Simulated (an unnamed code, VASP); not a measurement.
# BaFe2S3: VASP beside the unnamed code, part 2 of 3

Wanted: the spread between two codes on one cell, functional and k mesh. The cell is taken from a series of VASP runs on this material, whose earlier steps may have relaxed, scaled or displaced it; both programs get it as it stands.

VASP 6.6.1 and the unnamed code.

So far. Step 2 (unnamed code: single point, r2SCAN with rVV10): The run ends at a pressure of -0.26 GPa, with forces up to 0.049 eV/Å.

In doubt: warnings of the run leave room for a lower electronic state (steps 2, 3), so energies may not be the lowest and differences between runs may mislead; on Fe and Co compounds r2SCAN can change the orbital order between nearby geometries, unless the shell is half filled, which bears on forces and vibrations.

## 3. VASP: single point, r2SCAN with rVV10

Level of this step: r2SCAN with rVV10, spin-polarised from a ferromagnetic start; plane waves and PAW (Ba_sv, Fe, S) (VASP).

The same cell, functional, mesh and smearing now go to VASP, with its own data sets and cutoff.

Lines of VASP's logs that name or quote its potential files are left out.

The input asks for a relaxation, which ended at its first step since no free force or stress exceeded the threshold; so it serves as a single point.

INCAR reads:

```
SYSTEM = BaFe2S3
PREC = Accurate
ENCUT = 400
EDIFF = 1E-06
NELM = 100
ISMEAR = 0
SIGMA = 0.05
LREAL = .FALSE.
ALGO = Normal
METAGGA = R2SCAN
LUSE_VDW = .TRUE.
IVDW_NL = 2
BPARAM = 11.95
CPARAM = 0.0093
LASPH = .TRUE.
NBANDS = 69
ISPIN = 2
MAGMOM = 0 0 3 3 3 3 0 0 0 0 0 0
LMAXMIX = 4
LORBIT = 11
LWAVE = .FALSE.
LCHARG = .FALSE.
KPAR = 4
NCORE = 2
IBRION = 2
NSW = 60
ISIF = 3
EDIFFG = -0.01
```

POSCAR reads:

```
BaFe2S3
1.0
    4.3911239071     -5.6567601445      0.0000000000
    4.3911239071      5.6567601445      0.0000000000
    0.0000000000      0.0000000000      5.3118836455
Ba Fe S
2 4 6
Direct
    0.3151726136      0.6848273864      0.2500000000
    0.6848273864      0.3151726136      0.7500000000
    0.8581544989      0.8581544989      0.0000000000
    0.1418455011      0.1418455011      0.5000000000
    0.1418455011      0.1418455011      0.0000000000
    0.8581544989      0.8581544989      0.5000000000
    0.8270045906      0.5925842256      0.2500000000
    0.1729954094      0.4074157744      0.7500000000
    0.5925842256      0.8270045906      0.7500000000
    0.4074157744      0.1729954094      0.2500000000
    0.8687308052      0.1312691948      0.2500000000
    0.1312691948      0.8687308052      0.7500000000
```

KPOINTS reads:

```
Automatic mesh
0
Gamma
3 3 4
0 0 0
```

Potentials, in the order of the species: Ba_sv, Fe and S (PBE family, release 64).

The run is started by

```console
$ mpirun -np 8 vasp_std
```

Numbers of over 12 decimals in the logs are rounded to 6 here.

The program printed:

```text
[banner, memory and clock lines left out]
running    8 mpi-ranks, on    1 nodes
 distrk:  each k-point on    2 cores,    4 groups
 distr:  one band on    2 cores,    1 groups

 POSCAR found type information on POSCAR BaFeS
 POSCAR found :  3 types and      12 ions
|                                                                             |
|               ----> ADVICE to this user running VASP <----                  |
|                                                                             |
|     You have switched on vdW-DFT.                                           |
|     This routine was written and supplied by Jiri Klimes. We recommend      |
|     that you carefully read and cite the following publications:            |
|       J. Klimes, D.R. Bowler, A. Michelides                                 |
|          J. Phys.: Cond Matt. 22 022201 (2010)                              |
|       J. Klimes, D.R. Bowler, A. Michelides                                 |
|          Phys. Rev. B. 83, 195131 (2011)                                    |
|     and references therein.                                                 |
|                                                                             |

|                                                                             |
|               ----> ADVICE to this user running VASP <----                  |
|                                                                             |
|     You enforced a specific xc type in the INCAR file but a different       |
|     [... a line on the potential file left out ...]
|     I HOPE YOU KNOW WHAT YOU ARE DOING!                                     |
|                                                                             |

 LDA part: xc-table for (None), standard interpolation
 POSCAR, INCAR and KPOINTS ok, starting setup
 FFT: planning ... GRIDC
 FFT: planning ... GRID_SOFT
 FFT: planning ... GRID
 WAVECAR not read
 entering main loop
       N       E                     dE             d eps       ncg     rms          rms(c)
Total rVV10 correction in eV:      1.9621156    99.4996742
Total rVV10 correction in eV:      1.9621156    99.4996742
Total rVV10 correction in eV:      1.9621156    99.4996742
Total rVV10 correction in eV:      1.9621156    99.4996742
DAV:   1     0.632552014184E+03    0.63255E+03   -0.30027E+04  3312   0.101E+03
DAV:   2    -0.905274680196E+02   -0.72308E+03   -0.67342E+03  3382   0.287E+02
DAV:   3    -0.188732468319E+03   -0.98205E+02   -0.93633E+02  4432   0.121E+02
DAV:   4    -0.194695179928E+03   -0.59627E+01   -0.58815E+01  4816   0.305E+01
DAV:   5    -0.194981426920E+03   -0.28625E+00   -0.28578E+00  5232   0.562E+00    0.339E+01
Total rVV10 correction in eV:      1.9385582    99.4996721
Total rVV10 correction in eV:      1.9385582    99.4996721
Total rVV10 correction in eV:      1.9385582    99.4996721
Total rVV10 correction in eV:      1.9385582    99.4996721
DAV:   6    -0.192576265316E+03    0.24052E+01   -0.15951E+02  4893   0.113E+02    0.732E+01
Total rVV10 correction in eV:      1.9686981    99.4996719
Total rVV10 correction in eV:      1.9686981    99.4996719
Total rVV10 correction in eV:      1.9686981    99.4996719
Total rVV10 correction in eV:      1.9686981    99.4996719
DAV:   7    -0.167635141873E+03    0.24941E+02   -0.68799E+01  4290   0.927E+01    0.203E+01
Total rVV10 correction in eV:      2.0012717    99.4996719
Total rVV10 correction in eV:      2.0012717    99.4996719
Total rVV10 correction in eV:      2.0012717    99.4996719
Total rVV10 correction in eV:      2.0012717    99.4996719
DAV:   8    -0.170224954546E+03   -0.25898E+01   -0.13087E+01  4608   0.130E+01    0.110E+01
Total rVV10 correction in eV:      2.0557088    99.4996719
Total rVV10 correction in eV:      2.0557088    99.4996719
Total rVV10 correction in eV:      2.0557088    99.4996719
Total rVV10 correction in eV:      2.0557088    99.4996719
DAV:   9    -0.169937887882E+03    0.28707E+00   -0.18698E+00  4880   0.100E+01    0.566E+00
Total rVV10 correction in eV:      2.0689321    99.4996720
Total rVV10 correction in eV:      2.0689321    99.4996720
Total rVV10 correction in eV:      2.0689321    99.4996720
Total rVV10 correction in eV:      2.0689321    99.4996720
DAV:  10    -0.170129756406E+03   -0.19187E+00   -0.81366E-01  4976   0.604E+00    0.508E+00
Total rVV10 correction in eV:      2.0661741    99.4996719
Total rVV10 correction in eV:      2.0661741    99.4996719
Total rVV10 correction in eV:      2.0661741    99.4996719
Total rVV10 correction in eV:      2.0661741    99.4996719
DAV:  11    -0.170165041449E+03   -0.35285E-01   -0.10898E-01  4656   0.185E+00    0.324E+00
Total rVV10 correction in eV:      2.0636780    99.4996719
Total rVV10 correction in eV:      2.0636780    99.4996719
Total rVV10 correction in eV:      2.0636780    99.4996719
Total rVV10 correction in eV:      2.0636780    99.4996719
DAV:  12    -0.170187481354E+03   -0.22440E-01   -0.57620E-02  4824   0.168E+00    0.182E+00
Total rVV10 correction in eV:      2.0629578    99.4996719
Total rVV10 correction in eV:      2.0629578    99.4996719
Total rVV10 correction in eV:      2.0629578    99.4996719
Total rVV10 correction in eV:      2.0629578    99.4996719
DAV:  13    -0.170185008702E+03    0.24727E-02   -0.21113E-02  5080   0.123E+00    0.923E-01
Total rVV10 correction in eV:      2.0627851    99.4996719
Total rVV10 correction in eV:      2.0627851    99.4996719
Total rVV10 correction in eV:      2.0627851    99.4996719
Total rVV10 correction in eV:      2.0627851    99.4996719
DAV:  14    -0.170185142625E+03   -0.13392E-03   -0.88785E-03  5112   0.830E-01    0.371E-01
Total rVV10 correction in eV:      2.0647047    99.4996719
Total rVV10 correction in eV:      2.0647047    99.4996719
Total rVV10 correction in eV:      2.0647047    99.4996719
Total rVV10 correction in eV:      2.0647047    99.4996719
DAV:  15    -0.170185238675E+03   -0.96050E-04   -0.27929E-03  5216   0.536E-01    0.144E-01
Total rVV10 correction in eV:      2.0655075    99.4996719
Total rVV10 correction in eV:      2.0655075    99.4996719
Total rVV10 correction in eV:      2.0655075    99.4996719
Total rVV10 correction in eV:      2.0655075    99.4996719
DAV:  16    -0.170185286614E+03   -0.47939E-04   -0.11570E-03  4664   0.261E-01    0.798E-02
Total rVV10 correction in eV:      2.0655728    99.4996719
Total rVV10 correction in eV:      2.0655728    99.4996719
Total rVV10 correction in eV:      2.0655728    99.4996719
Total rVV10 correction in eV:      2.0655728    99.4996719
DAV:  17    -0.170185298971E+03   -0.12357E-04   -0.10737E-04  4760   0.484E-02    0.619E-02
Total rVV10 correction in eV:      2.0657019    99.4996719
Total rVV10 correction in eV:      2.0657019    99.4996719
Total rVV10 correction in eV:      2.0657019    99.4996719
Total rVV10 correction in eV:      2.0657019    99.4996719
DAV:  18    -0.170185301646E+03   -0.26751E-05   -0.10234E-05  4376   0.190E-02    0.412E-02
Total rVV10 correction in eV:      2.0656751    99.4996719
Total rVV10 correction in eV:      2.0656751    99.4996719
Total rVV10 correction in eV:      2.0656751    99.4996719
Total rVV10 correction in eV:      2.0656751    99.4996719
DAV:  19    -0.170185300332E+03    0.13136E-05   -0.99903E-06  4528   0.313E-02    0.180E-02
Total rVV10 correction in eV:      2.0657118    99.4996719
Total rVV10 correction in eV:      2.0657118    99.4996719
Total rVV10 correction in eV:      2.0657118    99.4996719
Total rVV10 correction in eV:      2.0657118    99.4996719
DAV:  20    -0.170185300896E+03   -0.56385E-06   -0.50604E-06  4104   0.200E-02
Total rVV10 correction in eV:      2.0657375    99.4996719
Total rVV10 correction in eV:      2.0657375    99.4996719
Total rVV10 correction in eV:      2.0657375    99.4996719
Total rVV10 correction in eV:      2.0657375    99.4996719
Total rVV10 correction in eV:      2.0657117    99.4996719
Total rVV10 correction in eV:      2.0657117    99.4996719
Total rVV10 correction in eV:      2.0657117    99.4996719
Total rVV10 correction in eV:      2.0657117    99.4996719
   1 F= -.17018530E+03 E0= -.17018365E+03  d E =-.170185E+03  mag=    15.0451
 curvature:   0.00 expect dE= 0.000E+00 dE for cont linesearch  0.000E+00
 trial: gam= 0.00000 g(F)=  0.290E-04 g(S)=  0.797E-05 ort = 0.000E+00 (trialstep = 0.100E+01)
 search vector abs. value=  0.370E-04
 reached required accuracy - stopping structural energy minimisation
```

Parts of OUTCAR (step 3):

```text
ion  position               nearest neighbor table
   1  0.315  0.685  0.250-   8 3.32   9 3.32   8 3.32   9 3.32  12 3.37  12 3.37   7 3.39  10 3.39

  LATTYP: Found a base centered orthorhombic cell.
 ALAT       =     8.7822478142
 B/A-ratio  =     1.2882260360
 C/A-ratio  =     0.6048432882

 Subroutine GETGRP returns: Found  8 space group operations
 (whereof  4 operations were pure point group operations)

The static configuration has the point symmetry C_2h.
 The point group associated with its full space group is D_2h.

 Found     12 irreducible k-points:

   k-points           NKPTS =     12   k-points in BZ     NKDIM =     12   number of bands    NBANDS=     69

   dimension x,y,z NGX =    48 NGY =   48 NGZ =   36
   dimension x,y,z NGXF=    96 NGYF=   96 NGZF=   72

   ENCUT  =  400.0 eV  29.40 Ry    5.42 a.u.  11.68 11.68  8.66*2*pi/ulx,y,z

   NELECT =      88.0000    total number of electrons

 k-points in reciprocal lattice and weights: Automatic mesh
   0.00000000  0.00000000  0.00000000       0.028
   0.33333333  0.00000000  0.00000000       0.111
   0.33333333  0.33333333  0.00000000       0.056
  -0.33333333  0.33333333  0.00000000       0.056
   0.00000000  0.00000000  0.25000000       0.056
   0.33333333  0.00000000  0.25000000       0.222
   0.33333333  0.33333333  0.25000000       0.111
  -0.33333333  0.33333333  0.25000000       0.111
   0.00000000  0.00000000  0.50000000       0.028
   0.33333333  0.00000000  0.50000000       0.111
   0.33333333  0.33333333  0.50000000       0.056
  -0.33333333  0.33333333  0.50000000       0.056

 average (electrostatic) potential at core
       1 -41.2338       2 -41.2338       3 -51.0602       4 -51.0602       5 -51.0602
       6 -51.0602       7 -90.0702       8 -90.0702       9 -90.0702      10 -90.0702
      11 -90.8716      12 -90.8716

 E-fermi :   3.7432

 spin component 1
 k-point     1 :       0.0000    0.0000    0.0000
  band No.  band energies     occupation
    ...
     47       2.5267      1.00000
     48       2.8020      1.00000
     49       3.0923      1.00000
     50       3.5839      1.00000
     51       3.7104      0.82328
     52       4.2493      0.00000
     53       6.4882      0.00000
     54       6.8766      0.00000
     55       6.9392      0.00000
     56       7.2743      0.00000
    ...

 k-point     2 :       0.3333    0.0000    0.0000
  band No.  band energies     occupation
    ...
     47       2.5668      1.00000
     48       2.6121      1.00000
     49       3.0482      1.00000
     50       3.2925      1.00000
     51       3.4033      1.00000
     52       4.0466      0.00000
     53       6.9291      0.00000
     54       7.4278      0.00000
     55       7.4686      0.00000
     56       7.4692      0.00000
    ...

 k-point     3 :       0.3333    0.3333    0.0000
  band No.  band energies     occupation
    ...
     48       2.7887      1.00000
     49       2.7917      1.00000
     50       3.1634      1.00000
     51       3.2932      1.00000
     52       3.6448      0.99730
     53       7.2468      0.00000
     54       7.4251      0.00000
     55       7.8506      0.00000
     56       7.9365      0.00000
     57       8.0422      0.00000
    ...

 k-point     4 :      -0.3333    0.3333    0.0000
  band No.  band energies     occupation
    ...
     47       2.3639      1.00000
     48       2.6313      1.00000
     49       2.6916      1.00000
     50       2.9335      1.00000
     51       3.4603      1.00000
     52       3.8498      0.00129
     53       7.0474      0.00000
     54       7.1597      0.00000
     55       7.8928      0.00000
     56       7.9109      0.00000
    ...

 k-point     5 :       0.0000    0.0000    0.2500
  band No.  band energies     occupation
    ...
     47       2.8131      1.00000
     48       2.8306      1.00000
     49       3.1159      1.00000
     50       3.2116      1.00000
     51       3.6389      0.99842
     52       4.0000      0.00000
     53       7.0164      0.00000
     54       7.0222      0.00000
     55       7.1049      0.00000
     56       7.3458      0.00000
    ...

 k-point     6 :       0.3333    0.0000    0.2500
  band No.  band energies     occupation
    ...
     47       2.6465      1.00000
     48       2.8012      1.00000
     49       3.1189      1.00000
     50       3.2944      1.00000
     51       3.5195      1.00000
     52       3.8934      0.00001
     53       6.9653      0.00000
     54       7.3374      0.00000
     55       7.5935      0.00000
     56       7.6531      0.00000
    ...

  Total       -0.0299794      0.0070043      0.0321771      0.0000000     -0.0000000      0.0000000
  in kB       -0.1820165      0.0425260      0.1953599      0.0000000     -0.0000000      0.0000000
  external PRESSURE =       0.0186231 kB  Pullay stress =       0.0000000 kB

  energy-cutoff  :      400.00
  volume of cell :      263.89
      direct lattice vectors                 reciprocal lattice vectors
     4.391123907 -5.656760144  0.000000000     0.113866065 -0.088389818  0.000000000
     4.391123907  5.656760144  0.000000000     0.113866065  0.088389818  0.000000000
     0.000000000  0.000000000  5.311883646     0.000000000  0.000000000  0.188257136

 POSITION                                       TOTAL-FORCE (eV/Angst)
 -----------------------------------------------------------------------------------
      4.39112      2.09105      1.32797         0.000000     -0.008412     -0.000000
      4.39112     -2.09105      3.98391         0.000000      0.008412      0.000000
      7.53653      0.00000      0.00000        -0.007914      0.000000     -0.000000
      1.24572      0.00000      2.65594         0.007914      0.000000     -0.000000
      1.24572      0.00000      0.00000         0.007914      0.000000     -0.000000
      7.53653      0.00000      2.65594        -0.007914      0.000000     -0.000000
      6.23359     -1.32606      1.32797        -0.001889      0.005686     -0.000000
      2.54866      1.32606      3.98391         0.001889     -0.005686      0.000000
      6.23359      1.32606      3.98391        -0.001889     -0.005686     -0.000000
      2.54866     -1.32606      1.32797         0.001889      0.005686     -0.000000
      4.39112     -4.17164      1.32797         0.000000      0.005744     -0.000000
      4.39112      4.17164      3.98391         0.000000     -0.005744      0.000000
 -----------------------------------------------------------------------------------
    total drift:                                0.000000     -0.000000     -0.000000

  FREE ENERGIE OF THE ION-ELECTRON SYSTEM (eV)
  ---------------------------------------------------
  free  energy   TOTEN  =      -170.1853008962 eV

  energy  without entropy=     -170.1820012190  energy(sigma->0) =     -170.18365106

 reached required accuracy - stopping structural energy minimisation

 total charge
# of ion       s       p       d       tot
------------------------------------------
    1        2.004   5.618   0.197   7.819
    2        2.004   5.618   0.197   7.819
    3        0.402   0.530   6.137   7.069
    4        0.402   0.530   6.137   7.069
    5        0.402   0.530   6.137   7.069
    6        0.402   0.530   6.137   7.069
    7        1.320   2.431   0.000   3.750
    8        1.320   2.431   0.000   3.750
    9        1.320   2.431   0.000   3.750
   10        1.320   2.431   0.000   3.750
   11        1.324   2.411   0.000   3.735
   12        1.324   2.411   0.000   3.735
--------------------------------------------------
tot         13.543  27.901  24.943  66.387

 magnetization (x)
# of ion       s       p       d       tot
------------------------------------------
    1        0.003   0.004   0.020   0.026
    2        0.003   0.004   0.020   0.026
    3        0.021   0.032   3.200   3.253
    4        0.021   0.032   3.200   3.253
    5        0.021   0.032   3.200   3.253
    6        0.021   0.032   3.200   3.253
    7        0.012   0.166   0.000   0.178
    8        0.012   0.166   0.000   0.178
    9        0.012   0.166   0.000   0.178
   10        0.012   0.166   0.000   0.178
   11        0.015   0.142   0.000   0.156
   12        0.015   0.142   0.000   0.156
--------------------------------------------------
tot          0.164   1.084  12.839  14.087

[... 6 further parts left out ...]
```

Experiment finds antiferromagnetic order in this phase (below 119 K, arxiv:1507.05864), so this ferromagnetic run describes another state. Harder data sets than Ba_sv exist (the GW ones), and pressures, volumes and forces can shift noticeably with them. The run keeps the 8 symmetry operations of its start, so it cannot find a distortion of lower symmetry.

## 4. Comparison

Known differences besides the potentials themselves: VASP keeps PBE cores, the unnamed code makes them for the functional; the data sets hold 120 valence electrons in the unnamed code (default PAW (the set named soft_2) files) and 88 in VASP; the cutoff is 500 eV in the unnamed code and 400 eV in VASP; site moments are counted in spheres of each program's own size. Total energies have different zeros and are not compared.

The two programs side by side:

| quantity | unnamed code | VASP | difference |
| --- | --- | --- | --- |
| pressure (GPa) | -0.26 | 0.00 | -0.26 |
| pressure without the unnamed code's Pulay correction (GPa) | -0.31 | 0.00 | -0.32 |
| total moment (μB) | 15.05 | 15.05 | +0.01 |
| moment on Fe3 (μB) | 3.18 | 3.25 | -0.07 |
| moment on Fe4 (μB) | 3.18 | 3.25 | -0.07 |
| moment on Fe5 (μB) | 3.18 | 3.25 | -0.07 |
| moment on Fe6 (μB) | 3.18 | 3.25 | -0.07 |
| moment on S7 (μB) | 0.18 | 0.18 | 0.00 |
| moment on S8 (μB) | 0.18 | 0.18 | 0.00 |
| moment on S9 (μB) | 0.18 | 0.18 | 0.00 |
| moment on S10 (μB) | 0.18 | 0.18 | 0.00 |

At this near-relaxed geometry the largest component of a force difference is 43 meV/Å. The unnamed code's pressure holds a Pulay correction of 0.06 GPa; VASP's holds none.

## 5. Other set-ups

Further runs change the set-up of one program: the unnamed code's method, potentials or start, or VASP's data sets, cutoff or form of LDA. The table gives the unnamed code less VASP for each quantity, since a change that brings one quantity closer may part another.

| run | r.m.s. force difference (meV/Å) | pressure (GPa) | total moment (μB) | pressure without the unnamed code's Pulay correction (GPa) |
| --- | --- | --- | --- | --- |
| as above | 20 | -0.26 | 0.0076 | -0.32 |
| cores kept as stored | 19 | -0.28 | 0.0083 | -0.34 |
| unnamed code's larger PAW set (cutoff 1060 eV) | 20 | -0.25 | 0.0079 |  |
| norm-conserving potentials (cutoff 1225 eV) | 12 | -0.40 | 0.20 |  |

Wall times of the further runs, in the table's order: the unnamed code 55 s, the unnamed code 3.3 min and the unnamed code 2.7 min, on 4 threads of Arm Neoverse V1, shared host.

(Part 2 of 3 ends here.)

[Lines on the potential files, build, host, timing and source positions are cut from VASP's logs without a mark.]

[Logs are printed without paths, hosts, clocks, repeated set-up lines and the standing remarks that a program may print on its own settings, such as how far it seeks lower states.]

[Hosts, paths, dates, database ids (printed as entryN), source tags and the programs' standing remarks are cut or masked in the printed files.]
